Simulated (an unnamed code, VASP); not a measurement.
# Cross-check of K2Se between VASP and the unnamed code, part 2 of 2

One calculation is typed for both programs; each brings its own data sets and cutoff. How far apart do they land?  The cell comes out of the VASP series on this material, whose earlier steps may have relaxed, scaled or displaced it; both programs get it as it stands.

VASP 6.6.1 and the unnamed code.

So far. Step 2 (VASP: band structure, LDA, spin-orbit coupling): The run ends at a pressure of -1.43 GPa.

**4. Differences**

Known differences besides the PAW data sets themselves: spin-orbit coupling enters by fully relativistic files in the unnamed code and inside the spheres in VASP; the two LDA forms differ slightly; the data sets hold 34 valence electrons in the unnamed code (fully relativistic PAW (standard-fr) files) and 24 in VASP; the cutoff is 420 eV in the unnamed code and 400 eV in VASP; the unnamed code makes its cores anew for this functional, VASP keeps those of its LDA data sets. Total energies have different zeros and are not compared.

Compared:

```tsv
quantity	unnamed code	VASP	difference
pressure (GPa)	-1.48	-1.43	-0.05
gap over the path points (eV)	1.801	1.810	-0.010
```

Levels at points of the path, from each program's valence-band top (eV; 6 filled, then empty):

```tsv
k (reciprocal lattice)	unnamed code	VASP
0.000 0.000 0.000	-0.44 -0.44 -0.14 -0.14 -0.14 -0.14 1.80 1.80 5.06 5.06 5.06 5.06	-0.44 -0.44 -0.14 -0.14 -0.14 -0.14 1.81 1.81 5.05 5.05 5.05 5.05
0.167 0.000 0.167	-0.59 -0.59 -0.24 -0.24 -0.10 -0.10 2.56 2.56 4.78 4.78 5.26 5.26	-0.59 -0.59 -0.24 -0.24 -0.10 -0.10 2.58 2.58 4.78 4.78 5.25 5.25
0.333 0.000 0.333	-0.85 -0.85 -0.21 -0.21 -0.03 -0.03 3.37 3.37 4.79 4.79 5.15 5.15	-0.85 -0.85 -0.20 -0.20 -0.03 -0.03 3.37 3.37 4.80 4.80 5.15 5.15
0.500 0.000 0.500	-0.93 -0.93 -0.18 -0.18 0.00 0.00 3.09 3.09 4.64 4.64 6.11 6.11	-0.92 -0.92 -0.17 -0.17 0.00 0.00 3.09 3.09 4.64 4.64 6.11 6.11
0.500 0.083 0.583	-0.88 -0.88 -0.21 -0.21 -0.03 -0.03 3.15 3.15 4.72 4.72 6.00 6.00	-0.88 -0.88 -0.21 -0.21 -0.03 -0.03 3.15 3.15 4.72 4.72 6.00 6.00
0.500 0.183 0.683	-0.72 -0.72 -0.35 -0.35 -0.08 -0.08 3.29 3.29 4.98 4.98 5.54 5.54	-0.72 -0.72 -0.35 -0.35 -0.08 -0.08 3.29 3.29 4.98 4.98 5.54 5.54
0.500 0.250 0.750	-0.64 -0.64 -0.43 -0.43 -0.09 -0.09 3.33 3.33 5.22 5.22 5.26 5.26	-0.64 -0.64 -0.43 -0.43 -0.09 -0.09 3.33 3.33 5.22 5.22 5.26 5.26
0.450 0.300 0.750	-0.69 -0.69 -0.39 -0.39 -0.08 -0.08 3.34 3.34 5.02 5.02 5.49 5.49	-0.68 -0.68 -0.39 -0.39 -0.08 -0.08 3.34 3.34 5.02 5.02 5.49 5.49
0.408 0.342 0.750	-0.73 -0.73 -0.35 -0.35 -0.07 -0.07 3.34 3.34 4.88 4.88 5.73 5.73	-0.72 -0.72 -0.35 -0.35 -0.07 -0.07 3.34 3.34 4.88 4.88 5.73 5.73
0.350 0.350 0.700	-0.68 -0.68 -0.40 -0.40 -0.07 -0.07 3.45 3.45 4.87 4.87 5.77 5.77	-0.68 -0.68 -0.40 -0.40 -0.07 -0.07 3.45 3.45 4.87 4.87 5.77 5.77
```

Among the levels compared (up to four filled and three empty ones at each point), filled levels agree within 6 meV and empty ones within 10 meV.

**5. VASP: single point, LDA, spin-orbit coupling**

A single point gives forces, pressure and levels at one fixed geometry, so differences don't come from the geometry; what else differs is listed under the comparison.

INCAR reads:

```
SYSTEM = K2Se
PREC = Accurate
ENCUT = 400
EDIFF = 1E-08
NELM = 100
ISMEAR = 0
SIGMA = 0.02
LREAL = .FALSE.
ALGO = Normal
GGA = CA
LNONCOLLINEAR = .TRUE.
MAGMOM = 0 0 0 0 0 0 0 0 0
NBANDS = 36
GGA_COMPAT = .FALSE.
LASPH = .TRUE.
LSORBIT = .TRUE.
LORBIT = 11
LWAVE = .FALSE.
LCHARG = .FALSE.
KPAR = 4
```

POSCAR reads:

```
K2Se
1.0
    0.0000000000      3.8380000000      3.8380000000
    3.8380000000      0.0000000000      3.8380000000
    3.8380000000      3.8380000000      0.0000000000
K Se
2 1
Direct
    0.2500000000      0.2500000000      0.2500000000
    0.7500000000      0.7500000000      0.7500000000
    0.0000000000      0.0000000000      0.0000000000
```

KPOINTS reads:

```
Automatic mesh
0
Gamma
6 6 6
0 0 0
```

KPOINTS_OPT reads:

```
points round the band edges
26
Reciprocal
  0.5000000000   0.5000000000   0.0000000000 1
  0.0000000000   0.0000000000   0.0000000000 1
  0.5000000000   0.4951133066  -0.0048866934 1
  0.5000000000   0.5048866934   0.0048866934 1
  0.4951133066   0.5000000000  -0.0048866934 1
  0.5048866934   0.5000000000   0.0048866934 1
  0.4951133066   0.4951133066   0.0000000000 1
  0.5048866934   0.5048866934   0.0000000000 1
  0.5000000000   0.4816748999  -0.0183251001 1
  0.5000000000   0.5183251001   0.0183251001 1
  0.4816748999   0.5000000000  -0.0183251001 1
  0.5183251001   0.5000000000   0.0183251001 1
  0.4816748999   0.4816748999   0.0000000000 1
  0.5183251001   0.5183251001   0.0000000000 1
  0.0000000000  -0.0048866934  -0.0048866934 1
  0.0000000000   0.0048866934   0.0048866934 1
 -0.0048866934   0.0000000000  -0.0048866934 1
  0.0048866934   0.0000000000   0.0048866934 1
 -0.0048866934  -0.0048866934   0.0000000000 1
  0.0048866934   0.0048866934   0.0000000000 1
  0.0000000000  -0.0183251001  -0.0183251001 1
  0.0000000000   0.0183251001   0.0183251001 1
 -0.0183251001   0.0000000000  -0.0183251001 1
  0.0183251001   0.0000000000   0.0183251001 1
 -0.0183251001  -0.0183251001   0.0000000000 1
  0.0183251001   0.0183251001   0.0000000000 1
```

The projector-augmented-wave data sets are K_sv and Se (LDA family, release 64).

Started as:

```
$ mpirun -np 4 vasp_ncl
```

Numbers of over 12 decimals in the logs are rounded to 6 here.

Log:

```text
[... set-up lines as in an earlier step ...]
 entering main loop
       N       E                     dE             d eps       ncg     rms          rms(c)
[... 12 cycles as in an earlier step ...]
DAV:  13    -0.989003080615E+01   -0.10585E-04   -0.19361E-05  1508   0.173E-02    0.260E-02
DAV:  14    -0.989004191615E+01   -0.11110E-04   -0.75898E-06  1304   0.127E-02    0.639E-03
DAV:  15    -0.989004196183E+01   -0.45686E-07   -0.18237E-07  1504   0.295E-03    0.417E-03
DAV:  16    -0.989004190409E+01    0.57740E-07   -0.27361E-07  1472   0.392E-03    0.980E-04
DAV:  17    -0.989004190880E+01   -0.47050E-08   -0.33504E-08  1408   0.983E-04
   1 F= -.98900419E+01 E0= -.98900419E+01  d E =-.216627E-26  mag=     0.0000     0.0000     0.0000
 Start KPOINTS_OPT (optional k-point list driver)
k-point batch [1-16\26]
       N       E                     dE             ncg
DAV:   1    -0.245893954688E+04   -0.96392E+04     1160
DAV:   2    -0.474690861389E+04   -0.22880E+04     1336
DAV:   3    -0.494817687722E+04   -0.20127E+03     1784
DAV:   4    -0.495919665977E+04   -0.11020E+02     1904
[...]
DAV:   8    -0.495953334854E+04   -0.15060E-05     1732
DAV:   9    -0.495953334858E+04   -0.42773E-07     1544
DAV:  10    -0.495953334859E+04   -0.18017E-08     1156
k-point batch [17-26\26]
       N       E                     dE             ncg
DAV:   1     0.628001497123E+03   -0.15990E+04      720
DAV:   2    -0.840728687723E+03   -0.14687E+04      836
DAV:   3    -0.966397290949E+03   -0.12567E+03     1128
DAV:   4    -0.971709373912E+03   -0.53121E+01     1040
[...]
DAV:   8    -0.971949142696E+03   -0.44070E-05     1080
DAV:   9    -0.971949142763E+03   -0.66568E-07      904
DAV:  10    -0.971949142770E+03   -0.78221E-08      736
```

OUTCAR, selected parts (step 5):

```text
  Total       -1.0093385     -1.0093385     -1.0093385      0.0000000      0.0000000      0.0000000
  in kB      -14.3021896    -14.3021896    -14.3021896      0.0000000      0.0000000      0.0000000
  external PRESSURE =     -14.3021896 kB  Pullay stress =       0.0000000 kB

 POSITION                                       TOTAL-FORCE (eV/Angst)
 -----------------------------------------------------------------------------------
      1.91900      1.91900      1.91900        -0.000000      0.000000      0.000000
      5.75700      5.75700      5.75700        -0.000000      0.000000     -0.000000
      0.00000      0.00000      0.00000         0.000000     -0.000000     -0.000000
 -----------------------------------------------------------------------------------
    total drift:                                0.000000      0.000000      0.000000

  FREE ENERGIE OF THE ION-ELECTRON SYSTEM (eV)
  ---------------------------------------------------
  free  energy   TOTEN  =        -9.8900419088 eV

  energy  without entropy=       -9.8900419088  energy(sigma->0) =       -9.89004191

 magnetization (x)
# of ion       s       p       d       tot
------------------------------------------
    1       -0.000  -0.000   0.000  -0.000
    2       -0.000  -0.000   0.000  -0.000
    3       -0.000   0.000   0.000  -0.000
--------------------------------------------------
tot         -0.000  -0.000   0.000  -0.000

 magnetization (y)
# of ion       s       p       d       tot
------------------------------------------
    1        0.000   0.000   0.000   0.000
    2        0.000  -0.000   0.000  -0.000
    3        0.000   0.000  -0.000   0.000
--------------------------------------------------
tot          0.000  -0.000  -0.000  -0.000

 magnetization (z)
# of ion       s       p       d       tot
------------------------------------------
    1        0.000  -0.000   0.000  -0.000
    2        0.000  -0.000   0.000  -0.000
    3        0.000   0.000  -0.000   0.000
--------------------------------------------------
tot          0.000  -0.000  -0.000  -0.000

[... 2 parts as in an earlier step ...]

[... 1 further part left out ...]
[key lines of the parts left out:]
E-fermi :  -0.6303
```

The run ends at a pressure of -1.43 GPa.

**6. The unnamed code: single point, LDA, spin-orbit coupling**

The same cell, functional (in two slightly different forms), mesh and smearing now go to the unnamed code, which takes its cutoff from its data sets.

The cell comes out of the VASP series on this material, whose earlier steps may have relaxed, scaled or displaced it; both programs get it as it stands.

input.yaml reads:

```yaml
crystal:
  lattice:
    - [0.0, 3.838, 3.838]
    - [3.838, 0.0, 3.838]
    - [3.838, 3.838, 0.0]
  atoms:
    - { symbol: K, position: [0.25, 0.25, 0.25] }
    - { symbol: K, position: [0.75, 0.75, 0.75] }
    - { symbol: Se, position: [0.0, 0.0, 0.0] }
hamiltonian:
  xc: lda
  pseudopotentials: { kind: paw_fr }
magnetization:
  noncollinear: true
  spin_orbit: true
kpoints:
  mp_grid: { grid: [6, 6, 6] }
scf:
  occupations: { method: gaussian, width: 0.02 }
  n_extra_bands: 8
output:
  forces: true
  stress: true
  eigenvalues: true
```

Started as:

```
$ dft run input.yaml --threads 2 --pin off --max-ram 4608MiB --backend cpu --events-out ev --progress --plain --runs-dir out
```

Log:

```text
[...]
Crystal: 3 atoms, lattice volume = 113.069 Å³
Basis set: ecut = 420 eV, 2229 PW (Γ)
Bands: 42, of which v1, the nominal top of the filled ones, is band 34 counted from 1 (33 counted from 0)
Symmetry: 48 space group operations + 48 with time reversal
[...]
k-points: 16 of 216
[...]
k-point 0: bands = [... 30 lower, 2.4668, 2.4668, 2.4668, 2.4668, 4.4066, 4.4066, 7.6679, 7.6679, ... 4 higher]
  k-point 1: bands = [... 30 lower, 2.3648, 2.3648, 2.4948, 2.4948, 4.9910, 4.9910, 7.6806, 7.6806, ... 4 higher]
  k-point 2: bands = [... 30 lower, 2.3709, 2.3709, 2.5508, 2.5508, 6.0205, 6.0205, 7.7793, 7.7793, ... 4 higher]
  k-point 15: bands = [... 30 lower, 2.2845, 2.2845, 2.5324, 2.5324, 5.8732, 5.8732, 7.5331, 7.5331, ... 4 higher]
[key lines of the parts left out:]
SCF converged after 7 iterations
Magnetization: |M| = 0.0000 μB,  M = (+0.0000, +0.0000, +0.0000) μB
Free energy (F): -8379.328696 eV
Fermi energy:    3.506353 eV
P = ⅓ Tr σ = -1.4807 GPa (-14.807 kbar)
```

The job ended after 10 s (2 threads of Arm Neoverse N1, shared host; peak memory 0.55 GiB).

The run ends at a pressure of -1.48 GPa.

**7. Differences**

The two programs side by side:

```tsv
quantity	unnamed code	VASP	difference
pressure (GPa)	-1.48	-1.43	-0.05
gap on the k mesh (eV)	1.801	1.810	-0.010
```

**8. Looking for the cause**

An all-electron run, which needs no data sets, serves as referee.

```tsv
run	difference in gap on the k mesh (eV)
as above	-0.0096
The unnamed code's all-electron LAPW method	-0.010
```

The further unnamed-code run took 48 s on 2 threads of Arm Neoverse N1, shared host.

**9. What came out**

* difference in gap over the path points (band structure, LDA, spin-orbit coupling): -0.0096 eV
* difference in gap on the k mesh (single point, LDA, spin-orbit coupling): -0.0096 eV

**Reading.** The difference in gap over the path points is -0.0096 eV (band structure, LDA, spin-orbit coupling), within the 0.08 eV picked in this series as the mark of a large difference. For single point, LDA, spin-orbit coupling: no further run halves the difference in gap on the k mesh; only the unnamed code's side was varied. The all-electron run, which needs no data set, lies 0.010 eV from VASP and 5.0e-4 eV from the unnamed code's PAW result, so it sides with the unnamed code. 3 further runs on this material are not shown. Differences of this kind measure data sets and numerical settings, not the functional's error against experiment.

[Lines on the potential files, build, host, timing and source positions are cut from VASP's logs without a mark.]

[Logs are printed without paths, hosts, clocks, repeated set-up lines and the standing remarks that a program may print on its own settings, such as how far it seeks lower states.]

[Hosts, paths, dates, database ids (printed as entryN), source tags and the programs' standing remarks are cut or masked in the printed files.]
